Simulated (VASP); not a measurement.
**NbRh: accuracy against cost in the precision settings and SCF solver**

How sensitive are energy, pressure and forces of NbRh to the precision settings and SCF solver? The atoms are off their equilibrium sites, so that forces can be compared too. The series runs use r2SCAN. The precision settings tried: PREC = Low; PREC = Medium; PREC = Normal; PREC = Single; PREC = Accurate; LREAL = Auto; ADDGRID = .TRUE.; LASPH = .FALSE.. The SCF solver tried: ALGO = Normal; ALGO = Fast; ALGO = VeryFast; ALGO = All; ALGO = Damped; AMIX = 0.1, BMIX = 0.01; AMIX = 0.8; IMIX = 1, AMIX = 0.2. Left out of this account: 1 further run (self-consistent run: it ended just at its time limit, and its output was not read). The atoms of the start are displaced at random from the sites of a P4/mmm cell.

Method: r2SCAN; plane waves and PAW (Nb_sv, Rh_pv), in VASP 6.6.1.

Report form: the programs' logs are mostly left out.

### Step 1. The starting structure

The structure is monoclinic, space group Pm (No. 6). That holds within 0.01 Å; VASP, at its tighter tolerance, finds 1 operation. The conventional cell has a = 2.842 Å, b = 2.842 Å, c = 3.809 Å, α = 90.00°, β = 90.00°, γ = 90.00°. Nb has 8 Rh at 2.69 to 2.85 Å and 4 Nb at 2.84 Å nearest. Rh has 8 Nb at 2.69 to 2.85 Å and 4 Rh at 2.84 Å nearest. Farther neighbours are not listed. That group holds within 0.01 Å; judged at 0.001 Å it is P1 (No. 1).

### Step 2. Precision settings: PREC = Low

PREC sets the FFT grids, and LREAL, ADDGRID and LASPH trade speed for accuracy. r2SCAN adds the kinetic-energy density, costs more than a GGA and is run with LASPH.

Input file INCAR:

```
SYSTEM = NbRh
PREC = Low
ENCUT = 400
EDIFF = 1E-06
NELM = 100
ISMEAR = -1
SIGMA = 0.05
LREAL = .FALSE.
ALGO = Normal
METAGGA = R2SCAN
LASPH = .TRUE.
NBANDS = 20
LORBIT = 11
LWAVE = .FALSE.
LCHARG = .FALSE.
KPAR = 2
ISIF = 2
```

Input file POSCAR:

```
NbRh
1.0
    2.8420000000      0.0000000000      0.0000000000
    0.0000000000      2.8420000000      0.0000000000
    0.0000000000      0.0000000000      3.8090000000
Nb Rh
1 1
Direct
   -0.0020350000     -0.0060010000      0.0000780000
    0.4988610000      0.5143270000      0.4827320000
```

Input file KPOINTS:

```
Automatic mesh
0
Gamma
8 8 6
0 0 0
```

PAW data sets: Nb_sv and Rh_pv (PBE family, release 64).

Started as:

```bash
> mpirun -np 2 vasp_std
```

The job ended after 1.9 min (2 MPI ranks of AMD EPYC 7R43, shared host; peak memory 0.27 GiB; 3.7 min of CPU time).

The k-mesh is coarse for a metal. The PAW data sets were made with PBE, which is usual practice but a small mismatch for other functionals.

This step gave:

```yaml
scf_cycles: 13
electrons: 28
bands: 20
irreducible_k_points: 196
symmetry_operations: 1
free_energy_toten: -49.87 eV
energy_at_zero_smearing: -49.87 eV
fermi_energy: 12.08 eV
pressure: 4.382 GPa
metallic: yes
```

The series starts at -24.9331 eV an atom and 4.38 GPa, after 13 cycles in 1.9 min.

### Step 3. Precision settings: PREC = Medium

INCAR: that of step 2 with these lines changed.

```diff
@@ -1,3 +1,3 @@
 SYSTEM = NbRh
-PREC = Low
+PREC = Medium
 ENCUT = 400
```

POSCAR is that of step 2.

KPOINTS is that of step 2.

Started as:

```bash
> mpirun -np 2 vasp_std
```

The job ended after 1.8 min (2 MPI ranks; peak memory 0.28 GiB).

Against the first of the series the energy moves by +3.52 meV an atom and the pressure by -0.32 GPa, after 13 cycles in 1.8 min.

### Step 4. Precision settings: PREC = Normal

INCAR: that of step 3 with these lines changed.

```diff
@@ -1,3 +1,3 @@
 SYSTEM = NbRh
-PREC = Medium
+PREC = Normal
 ENCUT = 400
```

POSCAR is that of step 3.

KPOINTS is that of step 3.

Started as:

```bash
> mpirun -np 2 vasp_std
```

Run time: 2.4 min. Hardware: 2 MPI ranks; peak memory 0.31 GiB.

Against the first of the series the energy moves by +3.57 meV an atom and the pressure by -0.35 GPa, after 13 cycles in 2.4 min.

### Step 5. Precision settings: PREC = Single

INCAR: that of step 4 with these lines changed.

```diff
@@ -1,3 +1,3 @@
 SYSTEM = NbRh
-PREC = Normal
+PREC = Single
 ENCUT = 400
```

POSCAR is that of step 4.

KPOINTS is that of step 4.

Started as:

```bash
> mpirun -np 2 vasp_std
```

Wall time 4.4 min (2 MPI ranks); peak memory 0.29 GiB; 8.6 min of CPU time.

Against the first of the series the energy moves by +3.46 meV an atom and the pressure by -0.31 GPa, after 13 cycles in 4.4 min.

### Step 6. Precision settings: PREC = Accurate

INCAR: that of step 5 with these lines changed.

```diff
@@ -1,3 +1,3 @@
 SYSTEM = NbRh
-PREC = Single
+PREC = Accurate
 ENCUT = 400
```

POSCAR is that of step 5.

KPOINTS is that of step 5.

Started as:

```bash
> mpirun -np 2 vasp_std
```

The job ended after 4.9 min (2 MPI ranks; peak memory 0.33 GiB).

Against the first of the series the energy moves by +3.47 meV an atom and the pressure by -0.34 GPa, after 13 cycles in 4.9 min.

### Step 7. Precision settings: LREAL = Auto

INCAR: that of step 6 with these lines changed.

```diff
@@ -7,3 +7,3 @@
 SIGMA = 0.05
-LREAL = .FALSE.
+LREAL = Auto
 ALGO = Normal
```

POSCAR is that of step 6.

KPOINTS is that of step 6.

Started as:

```bash
> mpirun -np 2 vasp_std
```

Wall time 5.1 min (2 MPI ranks); peak memory 0.29 GiB; 10 min of CPU time.

Against PREC = Accurate, on which this run builds, the energy moves by -0.07 meV an atom while the pressure stays within 0.01 GPa, after 13 cycles in 5.1 min.

### Step 8. Precision settings: ADDGRID on

INCAR: that of step 7 with these lines changed.

```diff
@@ -7,3 +7,3 @@
 SIGMA = 0.05
-LREAL = Auto
+LREAL = .FALSE.
 ALGO = Normal
@@ -17 +17,2 @@
 ISIF = 2
+ADDGRID = .TRUE.
```

POSCAR is that of step 7.

KPOINTS is that of step 7.

Started as:

```bash
> mpirun -np 2 vasp_std
```

The job ended after 3.6 min (2 MPI ranks; peak memory 0.42 GiB).

Against PREC = Accurate, on which this run builds, the energy stays within 0.01 meV an atom and the pressure within 0.01 GPa, after 13 cycles in 3.6 min.

### Step 9. Precision settings: LASPH off

INCAR: that of step 8 with these lines changed.

```diff
@@ -10,3 +10,3 @@
 METAGGA = R2SCAN
-LASPH = .TRUE.
+LASPH = .FALSE.
 NBANDS = 20
@@ -17,2 +17 @@
 ISIF = 2
-ADDGRID = .TRUE.
```

POSCAR is that of step 8.

KPOINTS is that of step 8.

Started as:

```bash
> mpirun -np 2 vasp_std
```

Elapsed: 2.9 min, on 2 MPI ranks; peak memory 0.33 GiB; 5.7 min of CPU time.

Against PREC = Accurate, on which this run builds, the energy moves by +8.21 meV an atom while the pressure stays within 0.01 GPa, after 13 cycles in 2.9 min.

### Step 10. The precision settings series as a table

This step: convergence of r2SCAN results with the precision; plane waves and PAW (VASP 6.6.1).

This step runs nothing: it gathers the runs above.

Differences are taken from the run with PREC = Normal. Results of the series, by row:

```csv
setting,status,energy less the reference (meV/atom),pressure (GPa),largest force difference (meV/Å),SCF cycles,wall time (s)
PREC = Low,converged,-3.567,4.382,52.62,13,111
PREC = Medium,converged,-0.04566,4.064,12.15,13,108
PREC = Normal,converged,0,4.032,0,13,142
PREC = Single,converged,-0.1088,4.069,11.97,13,261.1
PREC = Accurate,converged,-0.09445,4.046,1.143,13,291.1
LREAL = Auto,converged,-0.1629,4.051,1.603,13,304.1
ADDGRID = .TRUE.,converged,-0.09125,4.047,1.193,13,218
LASPH = .FALSE.,converged,8.118,4.048,3.756,13,173
```

### Step 11. SCF solver: ALGO = Normal

This step: r2SCAN; plane waves and PAW (Nb_sv, Rh_pv) (VASP 6.6.1).

All solvers should reach one answer; they differ in cycles and robustness.

INCAR: that of step 9 with these lines changed.

```diff
@@ -10,3 +10,3 @@
 METAGGA = R2SCAN
-LASPH = .FALSE.
+LASPH = .TRUE.
 NBANDS = 20
```

POSCAR is that of step 9.

KPOINTS is that of step 9.

Started as:

```bash
> mpirun -np 2 vasp_std
```

Run time: 2.6 min. Hardware: 2 MPI ranks; peak memory 0.33 GiB; 5.1 min of CPU time.

Numbers from this step:

```yaml
free_energy_toten: -49.87 eV
energy_at_zero_smearing: -49.86 eV
pressure: 4.046 GPa
```

The series starts at -24.9297 eV an atom and 4.05 GPa, after 13 cycles in 2.6 min.

### Step 12. SCF solver: ALGO = Fast

INCAR: that of step 11 with these lines changed.

```diff
@@ -8,3 +8,3 @@
 LREAL = .FALSE.
-ALGO = Normal
+ALGO = Fast
 METAGGA = R2SCAN
```

POSCAR is that of step 11.

KPOINTS is that of step 11.

Started as:

```bash
> mpirun -np 2 vasp_std
```

It took 6.9 min on 2 MPI ranks; peak memory 0.32 GiB; 14 min of CPU time.

Against the first of the series the energy stays within 0.01 meV an atom; the pressure moves by +0.02 GPa, after 22 cycles in 6.9 min.

### Step 13. SCF solver: ALGO = All

INCAR: that of step 12 with these lines changed.

```diff
@@ -8,3 +8,3 @@
 LREAL = .FALSE.
-ALGO = Fast
+ALGO = All
 METAGGA = R2SCAN
```

POSCAR is that of step 12.

KPOINTS is that of step 12.

Started as:

```bash
> mpirun -np 2 vasp_std
```

Run time: 12 min. Hardware: 2 MPI ranks; peak memory 0.47 GiB.

Against the first of the series the energy stays within 0.01 meV an atom; the pressure moves by +0.04 GPa, after 30 cycles in 12 min.

### Step 14. SCF solver: ALGO = Damped

INCAR: that of step 13 with these lines changed.

```diff
@@ -8,3 +8,3 @@
 LREAL = .FALSE.
-ALGO = All
+ALGO = Damped
 METAGGA = R2SCAN
```

POSCAR is that of step 13.

KPOINTS is that of step 13.

Started as:

```bash
> mpirun -np 2 vasp_std
```

The job ended after 14 min (2 MPI ranks; peak memory 0.47 GiB).

The run was stopped at its time limit, by a STOPCAR file.

More ranks or a longer limit would be the way on.

### Step 15. SCF solver: AMIX = 0.1, BMIX = 0.01

INCAR: that of step 14 with these lines changed.

```diff
@@ -8,3 +8,3 @@
 LREAL = .FALSE.
-ALGO = Damped
+ALGO = Normal
 METAGGA = R2SCAN
@@ -17 +17,3 @@
 ISIF = 2
+AMIX = 0.1
+BMIX = 0.01
```

POSCAR is that of step 14.

KPOINTS is that of step 14.

Started as:

```bash
> mpirun -np 2 vasp_std
```

Elapsed: 6.5 min, on 2 MPI ranks; peak memory 0.33 GiB; 13 min of CPU time.

Against the first of the series the energy stays within 0.01 meV an atom and the pressure within 0.01 GPa, after 18 cycles in 6.5 min.

### Step 16. SCF solver: AMIX = 0.8

INCAR: that of step 15 with these lines changed.

```diff
@@ -17,3 +17,2 @@
 ISIF = 2
-AMIX = 0.1
-BMIX = 0.01
+AMIX = 0.8
```

POSCAR is that of step 15.

KPOINTS is that of step 15.

Started as:

```bash
> mpirun -np 2 vasp_std
```

Run time: 5.5 min. Hardware: 2 MPI ranks; peak memory 0.33 GiB; 11 min of CPU time.

Against the first of the series the energy stays within 0.01 meV an atom; the pressure moves by -0.02 GPa, after 16 cycles in 5.5 min.

### Step 17. SCF solver: IMIX = 1, AMIX = 0.2

INCAR: that of step 16 with these lines changed.

```diff
@@ -17,2 +17,3 @@
 ISIF = 2
-AMIX = 0.8
+IMIX = 1
+AMIX = 0.2
```

POSCAR is that of step 16.

KPOINTS is that of step 16.

Started as:

```bash
> mpirun -np 2 vasp_std
```

Run time: 13 min. Hardware: 2 MPI ranks; peak memory 0.32 GiB.

Against the first of the series the energy stays within 0.01 meV an atom; the pressure moves by -0.01 GPa, after 37 cycles in 13 min.

### Step 18. The SCF solver series as a table

This step: convergence of r2SCAN results with the solver; plane waves and PAW (VASP 6.6.1).

Derived from the runs above.

Differences are taken from the run with ALGO = Normal. Results of the series, by row:

| setting | status | energy less the reference (meV/atom) | pressure (GPa) | largest force difference (meV/Å) | SCF cycles | wall time (s) |
| --- | --- | --- | --- | --- | --- | --- |
| ALGO = Normal | converged | 0 | 4.046 | 0 | 13 | 155 |
| ALGO = Fast | converged | 2.95e-4 | 4.068 | 0.496 | 22 | 413.1 |
| ALGO = VeryFast | timeout | - | - | - | - | 812.2 |
| ALGO = All | converged | 0.001 | 4.086 | 0.283 | 30 | 720.2 |
| ALGO = Damped | timeout | - | - | - | - | 850.3 |
| AMIX = 0.1, BMIX = 0.01 | converged | -5.10e-4 | 4.049 | 0.362 | 18 | 392.1 |
| AMIX = 0.8 | converged | 2.50e-5 | 4.028 | 0.242 | 16 | 327.1 |
| IMIX = 1, AMIX = 0.2 | converged | 0.001575 | 4.04 | 0.303 | 37 | 785.2 |

### Step 19. Outcome

```
spread of the pressure over the precision settings : 0.350 GPa
spread of the energy over the precision settings   : 11.7 meV/atom
fewest SCF cycles                                  : ALGO = Normal (13)
most SCF cycles among converged runs               : IMIX = 1, AMIX = 0.2 (37)
spread of the pressure over the SCF solver         : 0.0585 GPa
spread of the energy over the SCF solver           : 0.00209 meV/atom
```

**Reading.** Among the precision settings, LASPH = .FALSE. moves the energy most against PREC = Accurate (+8.2 meV an atom), and PREC = Low the pressure (+0.34 GPa). The fastest converged run is PREC = Medium, at 1.8 min against 4.9 min; on a shared host such times are rough. All SCF solvers that converged agree within 0.05 meV an atom. No setting beats the 2.6 min of ALGO = Normal by a fifth or more; the slowest converged run is IMIX = 1, AMIX = 0.2, at 13 min. On a shared host such times are rough. ALGO = VeryFast and ALGO = Damped did not converge.

[Lines on the potential files, build, host, timing and source positions are cut from VASP's logs without a mark.]

[Logs are printed without paths, hosts, clocks, repeated set-up lines and the standing remarks that a program may print on its own settings, such as how far it seeks lower states.]

[Hosts, paths, dates, database ids (printed as entryN), source tags and the programs' standing remarks are cut or masked in the printed files.]

[A measured line is paired with the nearest computed mode of its activity, which favours agreement.]

[In band tables of VASP the shares of atoms and orbitals are scaled to a sum of 1 inside the atoms' spheres.]
